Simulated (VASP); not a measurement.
# LaNi2As2: structure and properties in VASP, part 13 of 15

Aim: relax LaNi2As2 with PBEsol + U, compute its properties on that cell and hold them against experiment. The start is a computed cell from the Materials Project.

VASP 6.6.1, plane waves and PAW; the level of theory is named at each step.

Still holding for the runs below: This run allows spin, but its moments start at zero, where symmetry between the spins tends to hold them, which is where the search above led. Its electron count is odd, so without a moment it is a metal by construction. A U on the itinerant d states of such a compound is hard to justify; it moves the bands at the Fermi level.

So far. Step 15 (Volume scan with PBEsol + U, volume scale 0.96): The run ends at a pressure of 6.03 GPa, with forces up to 0.23 eV/Å.

### Step 16. Volume scan with PBEsol + U, volume scale 0.98

Level of this step: PBEsol, DFT+U (Ni d 4 eV), zero-moment start; plane waves and PAW (La, Ni, As) (VASP).

The input, INCAR:

```
SYSTEM = LaNi2As2
PREC = Accurate
ENCUT = 400
EDIFF = 1E-06
NELM = 150
ISMEAR = 1
SIGMA = 0.2
LREAL = .FALSE.
ALGO = Normal
GGA = PS
NBANDS = 29
ISPIN = 2
MAGMOM = 0 -0 -0 0 0
LDAU = .TRUE.
LDAUTYPE = 2
LDAUL = -1 2 -1
LDAUU = 0 4 0
LDAUJ = 0 0 0
LDAUPRINT = 1
LASPH = .TRUE.
LMAXMIX = 6
AMIX = 0.2
BMIX = 1E-04
AMIX_MAG = 0.8
BMIX_MAG = 1E-04
LORBIT = 11
LWAVE = .FALSE.
LCHARG = .FALSE.
KPAR = 8
ISIF = 2
```

The input, POSCAR:

```
LaNi2As2
1.0
   -2.0284686878      2.0284686878      4.8565610915
    2.0284686878     -2.0284686878      4.8565610915
    2.0284686878      2.0284686878     -4.8565610915
La Ni As
1 2 2
Direct
    0.0000000000      0.0000000000      0.0000000000
    0.2500000000      0.7500000000      0.5000000000
    0.7500000000      0.2500000000      0.5000000000
    0.6364133079      0.6364133079      0.0000000000
    0.3635866921      0.3635866921      0.0000000000
```

The input, KPOINTS:

```
Automatic mesh
0
Gamma
8 8 8
0 0 0
```

The projector-augmented-wave data sets are La, Ni and As (PBE family, release 64).

Started as:

```bash
$ mpirun -np 8 vasp_std
```

The log of the run:

```text
[... set-up lines as in an earlier step ...]
 entering main loop
       N       E                     dE             d eps       ncg     rms          rms(c)
DAV:   1     0.285231472927E+03    0.28523E+03   -0.13549E+04  7132   0.161E+03
DAV:   2     0.125767509551E+02   -0.27265E+03   -0.25369E+03  7339   0.297E+02
DAV:   3    -0.259305313349E+02   -0.38507E+02   -0.36094E+02  8498   0.133E+02
DAV:   4    -0.288421506073E+02   -0.29116E+01   -0.28708E+01 12099   0.368E+01
[...]
DAV:  17    -0.275558448407E+02   -0.52568E-05   -0.29048E-05 10425   0.278E-02    0.193E-02
DAV:  18    -0.275558383459E+02    0.64949E-05   -0.27244E-05 13117   0.582E-02    0.537E-03
DAV:  19    -0.275558390907E+02   -0.74485E-06   -0.33262E-06 10030   0.981E-03
   1 F= -.27555839E+02 E0= -.27556858E+02  d E =0.305639E-02  mag=     0.0000
```

Wall time 89 s (8 MPI ranks of Intel Xeon Platinum 8259CL at 2.50GHz (Skylake/Cascade Lake), shared host); peak memory 3.3 GiB; 12 min of CPU time.

Parts of OUTCAR (step 16):

```text
  Total        1.4974061      1.4974061      1.2684869      0.0000000      0.0000000     -0.0000000
  in kB       30.0140585     30.0140585     25.4255932      0.0000000      0.0000000     -0.0000000
  external PRESSURE =      28.4845701 kB  Pullay stress =       0.0000000 kB

 POSITION                                       TOTAL-FORCE (eV/Angst)
 -----------------------------------------------------------------------------------
      0.00000      0.00000      0.00000        -0.000000     -0.000000     -0.000000
      2.02847      0.00000      2.42828        -0.000000     -0.000000     -0.000000
      0.00000      2.02847      2.42828        -0.000000     -0.000000     -0.000000
      0.00000      0.00000      6.18156        -0.000000     -0.000000     -0.106841
      0.00000      0.00000      3.53156         0.000000      0.000000      0.106841
 -----------------------------------------------------------------------------------
    total drift:                                0.000000     -0.000000     -0.000000

  FREE ENERGIE OF THE ION-ELECTRON SYSTEM (eV)
  ---------------------------------------------------
  free  energy   TOTEN  =       -27.5558390907 eV

  energy  without entropy=      -27.5588954758  energy(sigma->0) =      -27.55685789

 magnetization (x)
# of ion       s       p       d       f       tot
--------------------------------------------------
    1       -0.000   0.000  -0.000  -0.000  -0.000
    2        0.000   0.000   0.000   0.000   0.000
    3        0.000   0.000   0.000   0.000   0.000
    4        0.000   0.000  -0.000   0.000   0.000
    5        0.000   0.000  -0.000   0.000   0.000
--------------------------------------------------
tot         -0.000   0.000   0.000  -0.000   0.000

[... 1 part as in an earlier step ...]

[... 2 further parts left out ...]
[key lines of the parts left out:]
E-fermi :   9.4805
```

The pressure falls from 6.03 to 2.85 GPa.

The run ends at a pressure of 2.85 GPa, with forces up to 0.11 eV/Å.

### Step 17. Volume scan with PBEsol + U, volume scale 1

INCAR is that of step 16.

POSCAR, as its differences from that of step 16:

```diff
@@ -2,5 +2,5 @@
 1.0
-   -2.0284686878      2.0284686878      4.8565610915
-    2.0284686878     -2.0284686878      4.8565610915
-    2.0284686878      2.0284686878     -4.8565610915
+   -2.0421749731      2.0421749731      4.8893766889
+    2.0421749731     -2.0421749731      4.8893766889
+    2.0421749731      2.0421749731     -4.8893766889
 La Ni As
```

KPOINTS is that of step 16.

Started as:

```bash
$ mpirun -np 8 vasp_std
```

The log of the run:

```text
[... set-up lines as in an earlier step ...]
 entering main loop
       N       E                     dE             d eps       ncg     rms          rms(c)
DAV:   1     0.286960244536E+03    0.28696E+03   -0.13562E+04  7068   0.161E+03
DAV:   2     0.130393371979E+02   -0.27392E+03   -0.25496E+03  7379   0.295E+02
DAV:   3    -0.258863429515E+02   -0.38926E+02   -0.36577E+02  8420   0.133E+02
DAV:   4    -0.287913060055E+02   -0.29050E+01   -0.28495E+01 12077   0.363E+01
[...]
DAV:  17    -0.275748197790E+02   -0.44400E-05   -0.24624E-05 10558   0.264E-02    0.212E-02
DAV:  18    -0.275748121503E+02    0.76287E-05   -0.31846E-05 12770   0.613E-02    0.546E-03
DAV:  19    -0.275748128464E+02   -0.69612E-06   -0.34418E-06  9960   0.103E-02
   1 F= -.27574813E+02 E0= -.27575842E+02  d E =0.308845E-02  mag=    -0.0000
```

Wall time 91 s (8 MPI ranks); peak memory 3.3 GiB; 12 min of CPU time.

Parts of OUTCAR (step 17):

```text
  Total        0.0208379      0.0208379     -0.0317734      0.0000000      0.0000000      0.0000000
  in kB        0.4093219      0.4093219     -0.6241294      0.0000000      0.0000000      0.0000000
  external PRESSURE =       0.0648381 kB  Pullay stress =       0.0000000 kB

 POSITION                                       TOTAL-FORCE (eV/Angst)
 -----------------------------------------------------------------------------------
      0.00000      0.00000      0.00000         0.000000      0.000000      0.000000
      2.04217      0.00000      2.44469         0.000000      0.000000     -0.000000
      0.00000      2.04217      2.44469         0.000000      0.000000     -0.000000
      0.00000      0.00000      6.22333        -0.000000     -0.000000      0.001688
      0.00000      0.00000      3.55542        -0.000000     -0.000000     -0.001688
 -----------------------------------------------------------------------------------
    total drift:                                0.000000     -0.000000     -0.000000

  FREE ENERGIE OF THE ION-ELECTRON SYSTEM (eV)
  ---------------------------------------------------
  free  energy   TOTEN  =       -27.5748128464 eV

  energy  without entropy=      -27.5779012921  energy(sigma->0) =      -27.57584233

 magnetization (x)
# of ion       s       p       d       f       tot
--------------------------------------------------
    1        0.000  -0.000  -0.000  -0.000   0.000
    2       -0.000  -0.000   0.000   0.000   0.000
    3       -0.000  -0.000   0.000   0.000   0.000
    4        0.000   0.000  -0.000   0.000   0.000
    5        0.000   0.000  -0.000   0.000   0.000
--------------------------------------------------
tot          0.000   0.000   0.000  -0.000   0.000

[... 2 parts as in an earlier step ...]

[... 1 further part left out ...]
[key lines of the parts left out:]
E-fermi :   9.2309
```

The pressure falls from 2.85 to 0.01 GPa.

The run ends at a pressure of 0.01 GPa, with forces up to 0.0017 eV/Å.

### Step 18. Volume scan with PBEsol + U, volume scale 1.02

INCAR is that of step 17.

POSCAR, as its differences from that of step 17:

```diff
@@ -2,5 +2,5 @@
 1.0
-   -2.0421749731      2.0421749731      4.8893766889
-    2.0421749731     -2.0421749731      4.8893766889
-    2.0421749731      2.0421749731     -4.8893766889
+   -2.0556997048      2.0556997048      4.9217576106
+    2.0556997048     -2.0556997048      4.9217576106
+    2.0556997048      2.0556997048     -4.9217576106
 La Ni As
```

KPOINTS is that of step 17.

Started as:

```bash
$ mpirun -np 8 vasp_std
```

The log of the run:

```text
[... set-up lines as in an earlier step ...]
 entering main loop
       N       E                     dE             d eps       ncg     rms          rms(c)
DAV:   1     0.284107408862E+03    0.28411E+03   -0.13520E+04  7108   0.160E+03
DAV:   2     0.126750615898E+02   -0.27143E+03   -0.25290E+03  7326   0.295E+02
DAV:   3    -0.257826666524E+02   -0.38458E+02   -0.36306E+02  8495   0.131E+02
DAV:   4    -0.287317367289E+02   -0.29491E+01   -0.29001E+01 12110   0.362E+01
[...]
DAV:  17    -0.275663092883E+02   -0.25224E-05   -0.13167E-05 10018   0.195E-02    0.224E-02
DAV:  18    -0.275663013060E+02    0.79823E-05   -0.31432E-05 12237   0.608E-02    0.495E-03
DAV:  19    -0.275663019605E+02   -0.65446E-06   -0.40213E-06  9686   0.116E-02
   1 F= -.27566302E+02 E0= -.27567352E+02  d E =0.315100E-02  mag=    -0.0000
```

Run time: 86 s. Hardware: 8 MPI ranks; peak memory 3.3 GiB.

OUTCAR, selected parts (step 18):

```text
  Total       -1.3534716     -1.3534716     -1.2417474      0.0000000      0.0000000     -0.0000000
  in kB      -26.0651458    -26.0651458    -23.9135634      0.0000000      0.0000000     -0.0000000
  external PRESSURE =     -25.3479517 kB  Pullay stress =       0.0000000 kB

 POSITION                                       TOTAL-FORCE (eV/Angst)
 -----------------------------------------------------------------------------------
      0.00000      0.00000      0.00000         0.000000      0.000000      0.000000
      2.05570      0.00000      2.46088         0.000000      0.000000      0.000000
      0.00000      2.05570      2.46088         0.000000      0.000000      0.000000
      0.00000      0.00000      6.26454        -0.000000     -0.000000      0.100989
      0.00000      0.00000      3.57897         0.000000      0.000000     -0.100989
 -----------------------------------------------------------------------------------
    total drift:                                0.000000     -0.000000     -0.000000

  FREE ENERGIE OF THE ION-ELECTRON SYSTEM (eV)
  ---------------------------------------------------
  free  energy   TOTEN  =       -27.5663019605 eV

  energy  without entropy=      -27.5694529579  energy(sigma->0) =      -27.56735229

 magnetization (x)
# of ion       s       p       d       f       tot
--------------------------------------------------
    1        0.000   0.000   0.000   0.000   0.000
    2        0.000   0.000  -0.000   0.000  -0.000
    3        0.000   0.000  -0.000   0.000  -0.000
    4       -0.000  -0.000   0.000   0.000  -0.000
    5       -0.000  -0.000   0.000   0.000  -0.000
--------------------------------------------------
tot          0.000  -0.000  -0.000   0.000  -0.000

[... 1 part as in an earlier step ...]

[... 2 further parts left out ...]
[key lines of the parts left out:]
E-fermi :   8.9906
```

The pressure falls from 0.01 to -2.53 GPa.

The run ends at a pressure of -2.53 GPa, with forces up to 0.10 eV/Å.

### Step 19. Volume scan with PBEsol + U, volume scale 1.04

INCAR is that of step 18.

POSCAR, as its differences from that of step 18:

```diff
@@ -2,5 +2,5 @@
 1.0
-   -2.0556997048      2.0556997048      4.9217576106
-    2.0556997048     -2.0556997048      4.9217576106
-    2.0556997048      2.0556997048     -4.9217576106
+   -2.0690487782      2.0690487782      4.9537179712
+    2.0690487782     -2.0690487782      4.9537179712
+    2.0690487782      2.0690487782     -4.9537179712
 La Ni As
```

KPOINTS is that of step 18.

Started as:

```bash
$ mpirun -np 8 vasp_std
```

The log of the run:

```text
[... set-up lines as in an earlier step ...]
 entering main loop
       N       E                     dE             d eps       ncg     rms          rms(c)
DAV:   1     0.283873534248E+03    0.28387E+03   -0.13470E+04  7060   0.158E+03
DAV:   2     0.135360084892E+02   -0.27034E+03   -0.25247E+03  7358   0.293E+02
DAV:   3    -0.257700949943E+02   -0.39306E+02   -0.36793E+02  8762   0.131E+02
DAV:   4    -0.286412434685E+02   -0.28711E+01   -0.28264E+01 12050   0.365E+01
[...]
DAV:  17    -0.275331357199E+02   -0.18217E-05   -0.14162E-05  9563   0.203E-02    0.245E-02
DAV:  18    -0.275331268309E+02    0.88891E-05   -0.39623E-05 12363   0.654E-02    0.568E-03
DAV:  19    -0.275331274764E+02   -0.64558E-06   -0.37970E-06  9564   0.122E-02
   1 F= -.27533127E+02 E0= -.27534208E+02  d E =0.324213E-02  mag=     0.0000
```

Wall time 90 s (8 MPI ranks); peak memory 3.4 GiB; 12 min of CPU time.

Parts of OUTCAR (step 19):

```text
  Total       -2.6307858     -2.6307858     -2.3686815      0.0000000      0.0000000     -0.0000000
  in kB      -49.6893535    -49.6893535    -44.7388205      0.0000000      0.0000000     -0.0000000
  external PRESSURE =     -48.0391758 kB  Pullay stress =       0.0000000 kB

 POSITION                                       TOTAL-FORCE (eV/Angst)
 -----------------------------------------------------------------------------------
      0.00000      0.00000      0.00000        -0.000000     -0.000000      0.000000
      2.06905      0.00000      2.47686        -0.000000     -0.000000     -0.000000
      0.00000      2.06905      2.47686        -0.000000     -0.000000      0.000000
      0.00000      0.00000      6.30522        -0.000000     -0.000000      0.191719
      0.00000      0.00000      3.60221         0.000000      0.000000     -0.191719
 -----------------------------------------------------------------------------------
    total drift:                                0.000000     -0.000000     -0.000000

  FREE ENERGIE OF THE ION-ELECTRON SYSTEM (eV)
  ---------------------------------------------------
  free  energy   TOTEN  =       -27.5331274764 eV

  energy  without entropy=      -27.5363696110  energy(sigma->0) =      -27.53420819

 magnetization (x)
# of ion       s       p       d       f       tot
--------------------------------------------------
    1        0.000  -0.000  -0.000   0.000   0.000
    2        0.000   0.000  -0.000   0.000  -0.000
    3        0.000   0.000  -0.000   0.000  -0.000
    4       -0.000  -0.000   0.000   0.000  -0.000
    5       -0.000  -0.000   0.000   0.000  -0.000
--------------------------------------------------
tot          0.000  -0.000  -0.000   0.000  -0.000

[... 1 part as in an earlier step ...]

[... 2 further parts left out ...]
[key lines of the parts left out:]
E-fermi :   8.7592
```

The pressure falls from -2.53 to -4.80 GPa.

The run ends at a pressure of -4.80 GPa, with forces up to 0.19 eV/Å.

### Step 20. Volume scan with PBEsol + U, volume scale 1.06

A prediction first. A least-squares parabola for the 6 pressures of evenly scaled cells so far, P = -0.01 -135.0 t +330 t² GPa with t = ln(V/V₁) and V₁ the volume at scale 1, gives -6.75 GPa at t = +0.0583.

INCAR is that of step 19.

POSCAR, as its differences from that of step 19:

```diff
@@ -2,5 +2,5 @@
 1.0
-   -2.0690487782      2.0690487782      4.9537179712
-    2.0690487782     -2.0690487782      4.9537179712
-    2.0690487782      2.0690487782     -4.9537179712
+   -2.0822277882      2.0822277882      4.9852711657
+    2.0822277882     -2.0822277882      4.9852711657
+    2.0822277882      2.0822277882     -4.9852711657
 La Ni As
```

KPOINTS is that of step 19.

Started as:

```bash
$ mpirun -np 8 vasp_std
```

The log of the run:

```text
[... set-up lines as in an earlier step ...]
 entering main loop
       N       E                     dE             d eps       ncg     rms          rms(c)
DAV:   1     0.284642945367E+03    0.28464E+03   -0.13526E+04  7084   0.159E+03
DAV:   2     0.137885977021E+02   -0.27085E+03   -0.25270E+03  7390   0.291E+02
DAV:   3    -0.254216977297E+02   -0.39210E+02   -0.36772E+02  8512   0.131E+02
DAV:   4    -0.285194430716E+02   -0.30977E+01   -0.30357E+01 12081   0.364E+01
[...]
DAV:  17    -0.274783833581E+02   -0.13621E-05   -0.14708E-05  8985   0.205E-02    0.245E-02
DAV:  18    -0.274783744439E+02    0.89142E-05   -0.40412E-05 12438   0.654E-02    0.556E-03
DAV:  19    -0.274783750609E+02   -0.61701E-06   -0.34308E-06  9167   0.118E-02
   1 F= -.27478375E+02 E0= -.27479484E+02  d E =0.332791E-02  mag=    -0.0000
```

Wall time 90 s (8 MPI ranks); peak memory 3.4 GiB.

OUTCAR, selected parts (step 20):

```text
  Total       -3.8164362     -3.8164362     -3.4152194      0.0000000      0.0000000     -0.0000000
  in kB      -70.7234327    -70.7234327    -63.2883737      0.0000000      0.0000000     -0.0000000
  external PRESSURE =     -68.2450797 kB  Pullay stress =       0.0000000 kB

 POSITION                                       TOTAL-FORCE (eV/Angst)
 -----------------------------------------------------------------------------------
      0.00000      0.00000      0.00000        -0.000000     -0.000000     -0.000000
      2.08223      0.00000      2.49264        -0.000000     -0.000000     -0.000000
      0.00000      2.08223      2.49264        -0.000000     -0.000000     -0.000000
      0.00000      0.00000      6.34539         0.000000      0.000000      0.274173
      0.00000      0.00000      3.62516         0.000000      0.000000     -0.274173
 -----------------------------------------------------------------------------------
    total drift:                                0.000000     -0.000000     -0.000000

  FREE ENERGIE OF THE ION-ELECTRON SYSTEM (eV)
  ---------------------------------------------------
  free  energy   TOTEN  =       -27.4783750609 eV

  energy  without entropy=      -27.4817029720  energy(sigma->0) =      -27.47948436

 magnetization (x)
# of ion       s       p       d       f       tot
--------------------------------------------------
    1        0.000  -0.000   0.000   0.000   0.000
    2       -0.000   0.000  -0.000   0.000  -0.000
    3       -0.000   0.000  -0.000   0.000  -0.000
    4       -0.000  -0.000   0.000   0.000  -0.000
    5       -0.000  -0.000   0.000   0.000  -0.000
--------------------------------------------------
tot          0.000  -0.000  -0.000   0.000  -0.000

[... 1 part as in an earlier step ...]

[... 2 further parts left out ...]
[key lines of the parts left out:]
E-fermi :   8.5361
```

The pressure falls from -4.80 to -6.82 GPa. The parabola predicted -6.75 GPa, +0.07 GPa off.

### Step 21. Comparing the runs

Times are for 8 MPI ranks of Intel Xeon Platinum 8259CL at 2.50GHz (Skylake/Cascade Lake), shared host. Results by setting:

```tsv
no.	volume scale	energy above the lowest point (meV/atom)	pressure (GPa)	time	memory (GiB)
1	0.94	30.58	9.623	63 s	3.2
2	0.96	13.73	6.034	86 s	3.3
3	0.98	3.8	2.848	89 s	3.3
4	1	0	0.006484	91 s	3.3
5	1.02	1.7	-2.535	86 s	3.3
6	1.04	8.33	-4.804	90 s	3.4
7	1.06	19.27	-6.825	90 s	3.4
```

### Step 22. Fit for PBEsol + U

This step: Birch-Murnaghan fit, PBEsol, DFT+U (Ni d 4 eV); plane waves and PAW (VASP 6.6.1).

Derived from the runs above.

This step gave:

```
pressure derivative of the bulk modulus : 4.745
r.m.s. error of the fit                 : 8.74e-6 eV/atom
minimum inside the sampled range        : yes
bulk modulus                            : 132.5 GPa
equilibrium volume of the fit           : 16.37 Å³/atom
```

Energy above the fitted minimum against volume:

```tsv
volume (Å³/atom)	energy above the fitted minimum (eV/atom)
15.334	0.0307
15.660	0.0138
15.987	0.00387
16.313	7.5e-5
16.639	0.00177
16.965	0.00840
17.292	0.0193
```

The fit over cells of fixed shape and fractional positions puts the volume +0.34 % from the relaxed one. At a finite cutoff and mesh the minimum of the energy and the zero of the stress don't quite coincide, and the relaxation stops at a threshold. The atoms bear forces along the scan, since they were held; freeing them would lower the modulus.

(Part 13 of 15 ends here.)

[Lines on the potential files, build, host, timing and source positions are cut from VASP's logs without a mark.]

[Logs are printed without paths, hosts, clocks, repeated set-up lines and the standing remarks that a program may print on its own settings, such as how far it seeks lower states.]

[Hosts, paths, dates, database ids (printed as entryN), source tags and the programs' standing remarks are cut or masked in the printed files.]

[A measured line is paired with the nearest computed mode of its activity, which favours agreement.]

[In band tables of VASP the shares of atoms and orbitals are scaled to a sum of 1 inside the atoms' spheres.]
